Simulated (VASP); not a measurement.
# NiRh (R-3m) in VASP: single point with PBEsol

Aim: the single point of NiRh with PBEsol.

Program: VASP 6.6.1. These are calculated values, not measurements. Logs are shortened: lines on timing, memory, paths and dates and some standing lists are left out, and cuts for length are marked.

## (1) The cell of the first run

It takes space group R-3m (No. 166, trigonal). Conventional cell: a = 2.628 Å, b = 2.628 Å, c = 12.335 Å, α = 90.00°, β = 90.00°, γ = 120.00°. Within 3.4 Å of Ni (site symmetry -3m) lie 6 Rh at 2.56 Å and 6 Ni at 2.63 Å. Within 3.4 Å of Rh (site symmetry -3m) lie 6 Ni at 2.56 Å and 6 Rh at 2.63 Å.

## (2) Single point, PBEsol, collinear spin, ferromagnetic start

Input file INCAR:

```
SYSTEM = NiRh
  PREC = Accurate
  ENCUT = 520
  EDIFF = 1E-6
  ISMEAR = -1
  SIGMA = 0.05
  LREAL = .False.
  LASPH = .True.
  NELM = 150
  ALGO = Normal
  ISIF = 2
  LWAVE = .False.
  LCHARG = .True.
  ISPIN = 2
  MAGMOM = 1.5 1
  LORBIT = 11
  LMAXMIX = 4
  GGA = PS
  LELF = .True.
  LVHAR = .True.
  NBANDS = 24
```

Input file KPOINTS:

```
regular mesh
0
Gamma
  12 12 12
  0 0 0
```

Input file POSCAR:

```
NiRh
1.0
    1.3141283400      0.7587123509      4.1117064147
   -1.3141283400      0.7587123509      4.1117064147
    0.0000000000     -1.5174247017      4.1117064147
Ni Rh
1 1
Direct
    0.0000000000      0.0000000000      0.0000000000
    0.5000000000      0.5000000000      0.5000000000
```

Potentials or basis: VASP PAW PBE potentials, release 64 (Ni, Rh_pv).

On the command line:

```bash
cat potpaw_PBE.64/Ni/POTCAR potpaw_PBE.64/Rh_pv/POTCAR > POTCAR
mpirun -np 1 vasp_std > vasp.out
```

OUTCAR:

```text
SYSTEM = NiRh
   PREC = Accurate
   ENCUT = 520
   EDIFF = 1E-6
   ISMEAR = -1
   LREAL = .False.
   LASPH = .True.
   NELM = 150
   ISIF = 2
   ISPIN = 2
   LORBIT = 11
   GGA = PS

 ion  position               nearest neighbor table
   1  0.000  0.000  0.000-   2 2.56   2 2.56   2 2.56   2 2.56   2 2.56   2 2.56
   2  0.500  0.500  0.500-   1 2.56   1 2.56   1 2.56   1 2.56   1 2.56   1 2.56

  LATTYP: Found a trigonal (rhomboedric) cell.
 ALAT       =     4.3827739351
 COS(alpha) =     0.8201926594

  Lattice vectors:

 A1 = (   1.3141283400,   0.7587123509,   4.1117064147)
 A2 = (  -1.3141283400,   0.7587123509,   4.1117064147)
 A3 = (   0.0000000000,  -1.5174247017,   4.1117064147)

Analysis of symmetry for initial positions (statically):
=====================================================================
 Subroutine PRICEL returns:
 Original cell was already a primitive cell.

 Routine SETGRP: Setting up the symmetry group for a
 trigonal (rhombohedral) supercell.

 Subroutine GETGRP returns: Found 12 space group operations
 (whereof 12 operations were pure point group operations)
 out of a pool of 12 trial point group operations.

The static configuration has the point symmetry D_3d.

Analysis of symmetry for dynamics (positions and initial velocities):
=====================================================================
 Subroutine PRICEL returns:
 Original cell was already a primitive cell.

 Routine SETGRP: Setting up the symmetry group for a
 trigonal (rhombohedral) supercell.

 Subroutine GETGRP returns: Found 12 space group operations
 (whereof 12 operations were pure point group operations)
 out of a pool of 12 trial point group operations.

The dynamic configuration has the point symmetry D_3d.

Analysis of structural, dynamic, and magnetic symmetry:
=====================================================================
 Subroutine PRICEL returns:
 Original cell was already a primitive cell.

 Routine SETGRP: Setting up the symmetry group for a
 trigonal (rhombohedral) supercell.

 Subroutine GETGRP returns: Found 12 space group operations
 (whereof 12 operations were pure point group operations)
 out of a pool of 12 trial point group operations.

The overall configuration has the point symmetry D_3d.

 Subroutine INISYM returns: Found 12 space group operations
 (whereof 12 operations are pure point group operations),
 and found     1 'primitive' translations

----------------------------------------------------------------------------------------

                                     Primitive cell

  volume of cell :      24.5973

  direct lattice vectors                    reciprocal lattice vectors
     1.314128340  0.758712351  4.111706415     0.380480342  0.219670428  0.081069342
    -1.314128340  0.758712351  4.111706415    -0.380480342  0.219670428  0.081069342
     0.000000000 -1.517424702  4.111706415     0.000000000 -0.439340856  0.081069342

  length of vectors
     4.382773935  4.382773935  4.382773935     0.446757905  0.446757905  0.446757905

  position of ions in fractional coordinates (direct lattice)
     0.000000000  0.000000000  0.000000000
     0.500000000  0.500000000  0.500000000

  ion indices of the primitive-cell ions
   primitive index   ion index
                 1           1
                 2           2

----------------------------------------------------------------------------------------

 KPOINTS: regular mesh

Automatic generation of k-mesh.
 Grid dimensions read from file:
 generate k-points for:   12   12   12

 Generating k-lattice:

  Cartesian coordinates                     Fractional coordinates (reciprocal lattice)
     0.031706695  0.018305869  0.006755778     0.083333333  0.000000000  0.000000000
    -0.031706695  0.018305869  0.006755778     0.000000000  0.083333333  0.000000000
     0.000000000 -0.036611738  0.006755778    -0.000000000 -0.000000000  0.083333333

  Length of vectors
     0.037229825  0.037229825  0.037229825

  Shift w.r.t. Gamma in fractional coordinates (k-lattice)
     0.000000000  0.000000000  0.000000000

 Subroutine IBZKPT returns following result:
 ===========================================

 Found    189 irreducible k-points:

 Following reciprocal coordinates:
            Coordinates               Weight
  0.000000  0.000000  0.000000      1.000000
  0.083333 -0.000000  0.000000      6.000000
  0.166667 -0.000000 -0.000000      6.000000
  0.250000  0.000000  0.000000      6.000000
  0.333333  0.000000  0.000000      6.000000
  0.416667 -0.000000  0.000000      6.000000
[... 16 lines left out ...]
  0.500000  0.166667  0.000000     12.000000
 -0.416667  0.166667 -0.000000     12.000000
 [... further k-points ...]
   k-points           NKPTS =    189   k-points in BZ     NKDIM =    189   number of bands    NBANDS=     24
   number of dos      NEDOS =    301   number of ions     NIONS =      2
   total plane-waves  NPLWV =  46656
   dimension x,y,z NGX =    36 NGY =   36 NGZ =   36
   dimension x,y,z NGXF=    72 NGYF=   72 NGZF=   72
   ions per type =               1   1
   NGX,Y,Z   is equivalent  to a cutoff of  13.66, 13.66, 13.66 a.u.
   NGXF,Y,Z  is equivalent  to a cutoff of  27.31, 27.31, 27.31 a.u.
 SYSTEM =  NiRh
   PREC   = accura    normal or accurate (medium, high low for compatibility)
   ISTART =      0    job   : 0-new  1-cont  2-samecut
   ICHARG =      2    charge: 1-file 2-atom 10-const
   ISPIN  =      2    spin polarized calculation?
   LNONCOLLINEAR =      F non collinear calculations
   LSORBIT =      F    spin-orbit coupling
   LASPH  =      T    aspherical Exc in radial PAW
   ENCUT  =  520.0 eV  38.22 Ry    6.18 a.u.   8.15  8.15  8.15*2*pi/ulx,y,z
   NELM   =    150;   NELMIN=  2; NELMDL= -5     # of ELM steps
   EDIFF  = 0.1E-05   stopping-criterion for ELM
   LREAL  =      F    real-space projection
[... 7 lines left out ...]
   TEBEG  =    0.0;   TEEND  =   0.0 temperature during run
   PSTRESS=    0.0 pullay stress
   NELECT =      25.0000    total number of electrons
   NUPDOWN=      -1.0000    fix difference up-down
   EMIN   =  10.00;   EMAX   =-10.00  energy-range for DOS
   EFERMI =   0.00;   METHOD = LEGACY
   ISMEAR =    -1;   SIGMA  =   0.05  broadening in eV -4-tet -1-fermi 0-gaus
   EFERMI_NEDOS =   21; number of points for ismear=-14 and -15
   IALGO  =     38    algorithm
   IMIX   =      4    mixing-type and parameters
     AMIX     =   0.40;   BMIX     =  1.00
     AMIX_MAG =   1.60;   BMIX_MAG =  1.00
  volume/ion in A,a.u.               =      12.30        83.00
  Fermi-wavevector in a.u.,A,eV,Ry     =   1.645983  3.110457 36.861731  2.709261
  Thomas-Fermi vector in A             =   2.735688
   LORBIT       =     11    0 simple, 1 ext, 2 COOP (PROOUT), +10 PAW based schemes
   GGA     = PS    functional components
   LHFCALC =     F    Hartree Fock is set to
   AEXX    =    0.0000 exact exchange contribution
   IVDW    =     0    specifies the selected vdW correction
   LEPSILON=     F    determine dielectric tensor
   LRPA    =     F    only Hartree local field effects (RPA)
 spin polarized calculation
  energy-cutoff  :      520.00
  volume of cell :       24.60
 maximum number of plane-waves:       677
 NGX is ok and might be reduce to    36
   NGX = 17   NGY = 17   NGZ = 17

 number of electron      25.0000004 magnetization       0.9269696

 Free energy of the ion-electron system (eV)
  ---------------------------------------------------
  ext. energy  EPLUGINS =         0.00000000
  ---------------------------------------------------
  free energy    TOTEN  =       -14.14265050 eV

  energy without entropy =      -14.11013270  energy(sigma->0) =      -14.12639160

 E-fermi :  10.5749     XC(G=0): -13.8646

 val. band max:       10.5748028603   @ k =  -0.4167   0.3333   0.0833
 cond. band min:      10.5762240190   @ k =   0.5000   0.4167  -0.0000
 fundamental gap:      0.0014211587
 Fermi energy:        10.5749283624

 spin component 1

 k-point     1 :       0.0000    0.0000    0.0000
  band No.  band energies     occupation
      1     -36.0717      1.00000
      2     -35.7755      1.00000
      3     -35.7755      1.00000
      4       2.1126      1.00000
      5       4.8508      1.00000
      6       7.4081      1.00000
[... 16 lines left out ...]
     23      35.3800      0.00000
     24      36.7405      0.00000

 k-point     2 :       0.0833   -0.0000    0.0000
  band No.  band energies     occupation
      1     -36.0652      1.00000
      2     -35.8243      1.00000
      3     -35.7870      1.00000
      4       2.3582      1.00000
      5       5.0394      1.00000
      6       7.2745      1.00000
[... 586 lines left out ...]
 k-point    24 :      -0.4167    0.1667   -0.0000
  band No.  band energies     occupation
      1     -36.4215      1.00000
      2     -36.0570      1.00000
      3     -35.9665      1.00000
      4       5.6111      1.00000
      5       5.8631      1.00000
      6       6.9927      1.00000
[... 16 lines left out ...]
     23      33.5710      0.00000
     24      36.0034      0.00000

 [... further k-points ...]

 spin component 2

 k-point     1 :       0.0000    0.0000    0.0000
  band No.  band energies     occupation
      1     -35.7754      1.00000
      2     -35.5166      1.00000
      3     -35.5166      1.00000
      4       2.1434      1.00000
      5       5.0470      1.00000
      6       7.6644      1.00000
[... 16 lines left out ...]
     23      35.4239      0.00000
     24      36.7260      0.00000

 k-point     2 :       0.0833   -0.0000    0.0000
  band No.  band energies     occupation
      1     -35.7687      1.00000
      2     -35.5657      1.00000
      3     -35.5281      1.00000
      4       2.3891      1.00000
      5       5.2393      1.00000
      6       7.5227      1.00000
[... 586 lines left out ...]
 k-point    24 :      -0.4167    0.1667   -0.0000
  band No.  band energies     occupation
      1     -36.1673      1.00000
      2     -35.8000      1.00000
      3     -35.6690      1.00000
      4       5.7719      1.00000
      5       6.0681      1.00000
      6       7.3187      1.00000
[... 16 lines left out ...]
     23      33.6548      0.00000
     24      36.0567      0.00000

 [... further k-points ...]

------------------------ aborting loop because EDIFF is reached ----------------------------------------

  FORCE on cell =-STRESS in cart. coord.  units (eV):
  Direction    XX          YY          ZZ          XY          YZ          ZX
  --------------------------------------------------------------------------------------
  -------------------------------------------------------------------------------------
  Total       -0.5222306     -0.5222306      0.0270587     -0.0000000      0.0000000      0.0000000
  in kB      -34.0161079    -34.0161079      1.7625006     -0.0000000      0.0000000      0.0000000
  external PRESSURE =     -22.0899050 kB  Pullay stress =       0.0000000 kB

 VOLUME and BASIS-vectors are now :
 -----------------------------------------------------------------------------
  energy-cutoff  :      520.00
  volume of cell :       24.60
      direct lattice vectors                 reciprocal lattice vectors
     1.314128340  0.758712351  4.111706415     0.380480342  0.219670428  0.081069342
    -1.314128340  0.758712351  4.111706415    -0.380480342  0.219670428  0.081069342
     0.000000000 -1.517424702  4.111706415     0.000000000 -0.439340856  0.081069342

 POSITION                                       TOTAL-FORCE (eV/Angst)
 -----------------------------------------------------------------------------------
      0.00000      0.00000      0.00000         0.000000      0.000000      0.000000
      0.00000      0.00000      6.16756        -0.000000      0.000000      0.000000
 -----------------------------------------------------------------------------------
    total drift:                                0.000000     -0.000000      0.000000

  FREE ENERGIE OF THE ION-ELECTRON SYSTEM (eV)
  ---------------------------------------------------
  free  energy   TOTEN  =       -14.1426505026 eV

  energy  without entropy=      -14.1101326967  energy(sigma->0) =      -14.12639160

 total charge

# of ion       s       p       d       tot
------------------------------------------
    1        0.478   0.485   8.297   9.260
    2        0.434   6.321   7.107  13.862
--------------------------------------------------
tot          0.913   6.806  15.404  23.123

 magnetization (x)

# of ion       s       p       d       tot
------------------------------------------
    1       -0.002  -0.010   0.617   0.605
    2       -0.001  -0.005   0.337   0.331
--------------------------------------------------
tot         -0.004  -0.014   0.954   0.936
```

It took 13 min on 1 thread of Intel Xeon Platinum 8375C at 2.90GHz (Ice Lake), shared host; peak memory 0.37 GiB.

Results:

* Free energy: -14.1427 eV
* Pressure: -2.2 GPa
* Net moment: 0.93 μB per cell
* Site moments: Ni +0.60; Rh +0.33 μB
* Valence electrons inside the program's atomic spheres: Ni 9.26; Rh 13.86

Caveat: the PAW data sets were made with another functional, which shifts forces and pressure a little.
